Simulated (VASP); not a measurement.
# Pa (C2/m) in VASP: single point with revPBE

Aim: the single point of Pa with revPBE.

Everything below comes from runs of VASP 6.6.1. Logs are shortened: lines on timing, memory, paths and dates and some standing lists are left out, and cuts for length are marked.

## (1) The cell of the first run

It takes space group C2/m (No. 12, monoclinic). Conventional cell: a = 3.184 Å, b = 5.529 Å, c = 3.184 Å, α = 90.00°, β = 119.82°, γ = 90.00°. Within 4.2 Å of Pa (site symmetry 2/m) lie 14 Pa at 3.18 to 3.91 Å.

## (2) Single point, revPBE

Input file INCAR:

```
SYSTEM = Pa
ALGO = Normal
EDIFF = 1E-6
ENCUT = 500
GGA = RE
GGA_COMPAT = .False.
ISIF = 2
ISMEAR = -1
ISYM = 0
LASPH = .True.
LCHARG = .False.
LMAXMIX = 6
LREAL = .False.
LWAVE = .False.
NBANDS = 12
NELM = 200
PREC = Accurate
SIGMA = 0.1
```

Input file KPOINTS:

```
k-points
0
Gamma
  13 13 11
  0 0 0
```

Input file POSCAR:

```
Pa
1.0
   -1.9529362619      1.9565575056      1.5920532372
    1.9565575056     -1.9529362619      1.5920532372
    1.9516023521      1.9516023521     -1.5876636815
Pa
1
Direct
    0.0000000000      0.0000000000      0.0000000000
```

Potentials or basis: VASP PAW PBE potentials, release 64 (Pa).

Started as:

```console
$ cat potpaw_PBE.64/Pa/POTCAR > POTCAR
$ mpirun -np 1 vasp_std > vasp.out
```

OUTCAR:

```text
SYSTEM = Pa
   EDIFF = 1E-6
   ENCUT = 500
   GGA = RE
   ISIF = 2
   ISMEAR = -1
   ISYM = 0
   LASPH = .True.
   LREAL = .False.
   NELM = 200
   PREC = Accurate

 ion  position               nearest neighbor table
   1  0.000  0.000  0.000-

IMPORTANT INFORMATION: All symmetrisations will be switched off!
NOSYMM: (Re-)initialisation of all symmetry stuff for point group C_1.

----------------------------------------------------------------------------------------

                                     Primitive cell

  volume of cell :      24.3165

  direct lattice vectors                    reciprocal lattice vectors
    -1.952936262  1.956557506  1.592053237    -0.000265205  0.255522387  0.313769549
     1.956557506 -1.952936262  1.592053237     0.255522387 -0.000265205  0.313769549
     1.951602352  1.951602352 -1.587663682     0.255962914  0.255962914 -0.000582207

  length of vectors
     3.190095739  3.190095739  3.184050792     0.404651814  0.404651814  0.361986693

  position of ions in fractional coordinates (direct lattice)
     0.000000000  0.000000000  0.000000000

  ion indices of the primitive-cell ions
   primitive index   ion index
                 1           1

----------------------------------------------------------------------------------------

 KPOINTS: k-points

Automatic generation of k-mesh.
 Grid dimensions read from file:
 generate k-points for:   13   13   11

 Generating k-lattice:

  Cartesian coordinates                     Fractional coordinates (reciprocal lattice)
    -0.000020400  0.019655568  0.024136119     0.076923077 -0.000000000 -0.000000000
     0.019655568 -0.000020400  0.024136119    -0.000000000  0.076923077 -0.000000000
     0.023269356  0.023269356 -0.000052928     0.000000000  0.000000000  0.090909091

  Length of vectors
     0.031127063  0.031127063  0.032907881

  Shift w.r.t. Gamma in fractional coordinates (k-lattice)
     0.000000000  0.000000000  0.000000000

 Subroutine IBZKPT returns following result:
 ===========================================

 Found    930 irreducible k-points:

 Following reciprocal coordinates:
            Coordinates               Weight
  0.000000  0.000000  0.000000      1.000000
  0.076923 -0.000000  0.000000      2.000000
  0.000000 -0.076923  0.000000      2.000000
  0.153846 -0.000000 -0.000000      2.000000
  0.000000 -0.153846  0.000000      2.000000
  0.230769 -0.000000 -0.000000      2.000000
[... 16 lines left out ...]
  0.461538  0.076923 -0.000000      2.000000
 -0.076923 -0.461538  0.000000      2.000000
 [... further k-points ...]
   k-points           NKPTS =    930   k-points in BZ     NKDIM =    930   number of bands    NBANDS=     12
   number of dos      NEDOS =    301   number of ions     NIONS =      1
   total plane-waves  NPLWV =  13824
   dimension x,y,z NGX =    24 NGY =   24 NGZ =   24
   dimension x,y,z NGXF=    48 NGYF=   48 NGZF=   48
   ions per type =               1
   NGX,Y,Z   is equivalent  to a cutoff of  12.51, 12.51, 12.53 a.u.
   NGXF,Y,Z  is equivalent  to a cutoff of  25.01, 25.01, 25.06 a.u.
 SYSTEM =  Pa
   PREC   = accura    normal or accurate (medium, high low for compatibility)
   ISTART =      0    job   : 0-new  1-cont  2-samecut
   ICHARG =      2    charge: 1-file 2-atom 10-const
   ISPIN  =      1    spin polarized calculation?
   LNONCOLLINEAR =      F non collinear calculations
   LSORBIT =      F    spin-orbit coupling
   LASPH  =      T    aspherical Exc in radial PAW
   ENCUT  =  500.0 eV  36.75 Ry    6.06 a.u.   5.82  5.82  5.81*2*pi/ulx,y,z
   NELM   =    200;   NELMIN=  2; NELMDL= -5     # of ELM steps
   EDIFF  = 0.1E-05   stopping-criterion for ELM
   LREAL  =      F    real-space projection
   EDIFFG = 0.1E-04   stopping-criterion for IOM
   NSW    =      0    number of steps for IOM
   IBRION =     -1    ionic relax: 0-MD 1-quasi-New 2-CG
   NFREE  =      0    steps in history (QN), initial steepest desc. (CG)
   ISIF   =      2    stress and relaxation
   ISYM   =      0    0-nonsym 1-usesym 2-fastsym
   POTIM  = 0.5000    time-step for ionic-motion
   TEBEG  =    0.0;   TEEND  =   0.0 temperature during run
   PSTRESS=    0.0 pullay stress
   NELECT =      13.0000    total number of electrons
   NUPDOWN=      -1.0000    fix difference up-down
   EMIN   =  10.00;   EMAX   =-10.00  energy-range for DOS
   EFERMI =   0.00;   METHOD = LEGACY
   ISMEAR =    -1;   SIGMA  =   0.10  broadening in eV -4-tet -1-fermi 0-gaus
   EFERMI_NEDOS =   21; number of points for ismear=-14 and -15
   IALGO  =     38    algorithm
   IMIX   =      4    mixing-type and parameters
     AMIX     =   0.40;   BMIX     =  1.00
     AMIX_MAG =   1.60;   BMIX_MAG =  1.00
  volume/ion in A,a.u.               =      24.32       164.10
  Fermi-wavevector in a.u.,A,eV,Ry     =   1.328686  2.510852 24.019803  1.765406
  Thomas-Fermi vector in A             =   2.457905
   LORBIT       =      0    0 simple, 1 ext, 2 COOP (PROOUT), +10 PAW based schemes
   GGA     = RE    functional components
   LHFCALC =     F    Hartree Fock is set to
   AEXX    =    0.0000 exact exchange contribution
   IVDW    =     0    specifies the selected vdW correction
   LEPSILON=     F    determine dielectric tensor
   LRPA    =     F    only Hartree local field effects (RPA)
 non-spin polarized calculation
  energy-cutoff  :      500.00
  volume of cell :       24.32
 maximum number of plane-waves:       633
   NGX = 11   NGY = 11   NGZ = 11

 number of electron      13.0000000 magnetization

 Free energy of the ion-electron system (eV)
  ---------------------------------------------------
  ext. energy  EPLUGINS =         0.00000000
  ---------------------------------------------------
  free energy    TOTEN  =        -9.01415512 eV

  energy without entropy =       -8.93620714  energy(sigma->0) =       -8.97518113

 E-fermi :  13.1902     XC(G=0): -12.2600

 val. band max:       13.1882147169   @ k =  -0.2308   0.4615  -0.0000
 cond. band min:      13.1912442968   @ k =  -0.1538   0.2308   0.2727
 fundamental gap:      0.0030295799
 Fermi energy:        13.1901535844

 k-point     1 :       0.0000    0.0000    0.0000
  band No.  band energies     occupation
      1     -28.8016      2.00000
      2      -3.2934      2.00000
      3      -3.2873      2.00000
      4      -2.7510      2.00000
      5       8.5943      2.00000
      6      12.8074      1.95741
      7      12.8115      1.95566
      8      12.9391      1.84969
      9      13.8705      0.00222
     10      15.1447      0.00000
     11      15.1472      0.00000
     12      15.8565      0.00000

 k-point     2 :       0.0769   -0.0000    0.0000
  band No.  band energies     occupation
      1     -28.7673      2.00000
      2      -3.4550      2.00000
      3      -3.3705      2.00000
      4      -2.9663      2.00000
      5       9.0466      2.00000
      6      12.6022      1.99442
      7      12.6774      1.98821
      8      13.1523      1.18705
      9      13.8182      0.00374
     10      15.0757      0.00000
     11      15.1619      0.00000
     12      15.4093      0.00000

 k-point     3 :       0.0000   -0.0769    0.0000
  band No.  band energies     occupation
      1     -28.7673      2.00000
      2      -3.4550      2.00000
      3      -3.3705      2.00000
      4      -2.9663      2.00000
      5       9.0466      2.00000
      6      12.6022      1.99442
      7      12.6774      1.98821
      8      13.1523      1.18705
      9      13.8182      0.00374
     10      15.0757      0.00000
     11      15.1619      0.00000
     12      15.4093      0.00000

 k-point     4 :       0.1538   -0.0000   -0.0000
  band No.  band energies     occupation
      1     -28.6709      2.00000
      2      -4.1566      2.00000
      3      -3.5855      2.00000
      4      -3.2160      2.00000
      5      10.0729      2.00000
      6      12.2886      1.99976
      7      12.4724      1.99847
      8      13.4454      0.14454
      9      13.7085      0.01116
     10      14.9295      0.00000
     11      15.0288      0.00000
     12      15.2158      0.00000

 k-point     5 :       0.0000   -0.1538    0.0000
  band No.  band energies     occupation
      1     -28.6709      2.00000
      2      -4.1566      2.00000
      3      -3.5855      2.00000
      4      -3.2160      2.00000
      5      10.0729      2.00000
      6      12.2886      1.99976
      7      12.4724      1.99847
      8      13.4454      0.14454
      9      13.7085      0.01116
     10      14.9295      0.00000
     11      15.0288      0.00000
     12      15.2158      0.00000
[... 228 lines left out ...]
      1     -28.1859      2.00000
      2      -7.0470      2.00000
      3      -4.5065      2.00000
      4      -3.8171      2.00000
      5       9.8802      2.00000
      6      11.3282      2.00000
      7      13.2203      0.85018
      8      14.0402      0.00041
      9      14.2494      0.00005
     10      15.0757      0.00000
     11      15.4336      0.00000
     12      15.5076      0.00000

 k-point    22 :      -0.0769   -0.3846    0.0000
  band No.  band energies     occupation
      1     -28.1859      2.00000
      2      -7.0470      2.00000
      3      -4.5065      2.00000
      4      -3.8171      2.00000
      5       9.8802      2.00000
      6      11.3282      2.00000
      7      13.2203      0.85018
      8      14.0402      0.00041
      9      14.2494      0.00005
     10      15.0757      0.00000
     11      15.4336      0.00000
     12      15.5076      0.00000

 k-point    23 :       0.4615    0.0769   -0.0000
  band No.  band energies     occupation
      1     -28.1592      2.00000
      2      -7.1644      2.00000
      3      -4.6058      2.00000
      4      -3.8260      2.00000
      5       9.7992      2.00000
      6      11.3222      2.00000
      7      13.2781      0.58677
      8      14.1346      0.00016
      9      14.2208      0.00007
     10      15.1423      0.00000
     11      15.4447      0.00000
     12      15.5406      0.00000

 k-point    24 :      -0.0769   -0.4615    0.0000
  band No.  band energies     occupation
      1     -28.1592      2.00000
      2      -7.1644      2.00000
      3      -4.6058      2.00000
      4      -3.8260      2.00000
      5       9.7992      2.00000
      6      11.3222      2.00000
      7      13.2781      0.58677
      8      14.1346      0.00016
      9      14.2208      0.00007
     10      15.1423      0.00000
     11      15.4447      0.00000
     12      15.5406      0.00000

 [... further k-points ...]

------------------------ aborting loop because EDIFF is reached ----------------------------------------

  FORCE on cell =-STRESS in cart. coord.  units (eV):
  Direction    XX          YY          ZZ          XY          YZ          ZX
  --------------------------------------------------------------------------------------
  -------------------------------------------------------------------------------------
  Total        0.5400412      0.5400358      0.5518489     -0.0053358      0.0036529      0.0036462
  in kB       35.5824989     35.5821414     36.3604902     -0.3515704      0.2406830      0.2402452
  external PRESSURE =      35.8417102 kB  Pullay stress =       0.0000000 kB

 VOLUME and BASIS-vectors are now :
 -----------------------------------------------------------------------------
  energy-cutoff  :      500.00
  volume of cell :       24.32
      direct lattice vectors                 reciprocal lattice vectors
    -1.952936262  1.956557506  1.592053237    -0.000265205  0.255522387  0.313769549
     1.956557506 -1.952936262  1.592053237     0.255522387 -0.000265205  0.313769549
     1.951602352  1.951602352 -1.587663682     0.255962914  0.255962914 -0.000582207

 POSITION                                       TOTAL-FORCE (eV/Angst)
 -----------------------------------------------------------------------------------
      0.00000      0.00000      0.00000         0.000000     -0.000000     -0.000002
 -----------------------------------------------------------------------------------
    total drift:                                0.000000     -0.000000     -0.000002

  FREE ENERGIE OF THE ION-ELECTRON SYSTEM (eV)
  ---------------------------------------------------
  free  energy   TOTEN  =        -9.0141551232 eV

  energy  without entropy=       -8.9362071446  energy(sigma->0) =       -8.97518113
```

Wall time 3.7 min (1 thread of AMD EPYC 7R13, shared host); peak memory 0.42 GiB.

Results:

```
Free energy            : -9.0142 eV
Pressure               : 3.6 GPa
Band gap on the k mesh : zero (an odd number of electrons rules out a gap without spin polarisation)
```

Stress tensor (GPa, compression positive):
```
 3.56 -0.04  0.02
-0.04  3.56  0.02
 0.02  0.02  3.64
```

Levels at points of the mesh, in eV from the Fermi level:
| k point | band 4 | band 5 | band 6 | band 7 | band 8 | band 9 |
| --- | --- | --- | --- | --- | --- | --- |
| (0.00, 0.00, 0.00) | -15.94 | -4.60 | -0.38 | -0.38 | -0.25 | 0.68 |

Caveat: the cell stands under pressure; the PAW data sets were made with another functional, which shifts forces and pressure a little; spin-orbit coupling is left out, which moves the levels of the heavy elements.
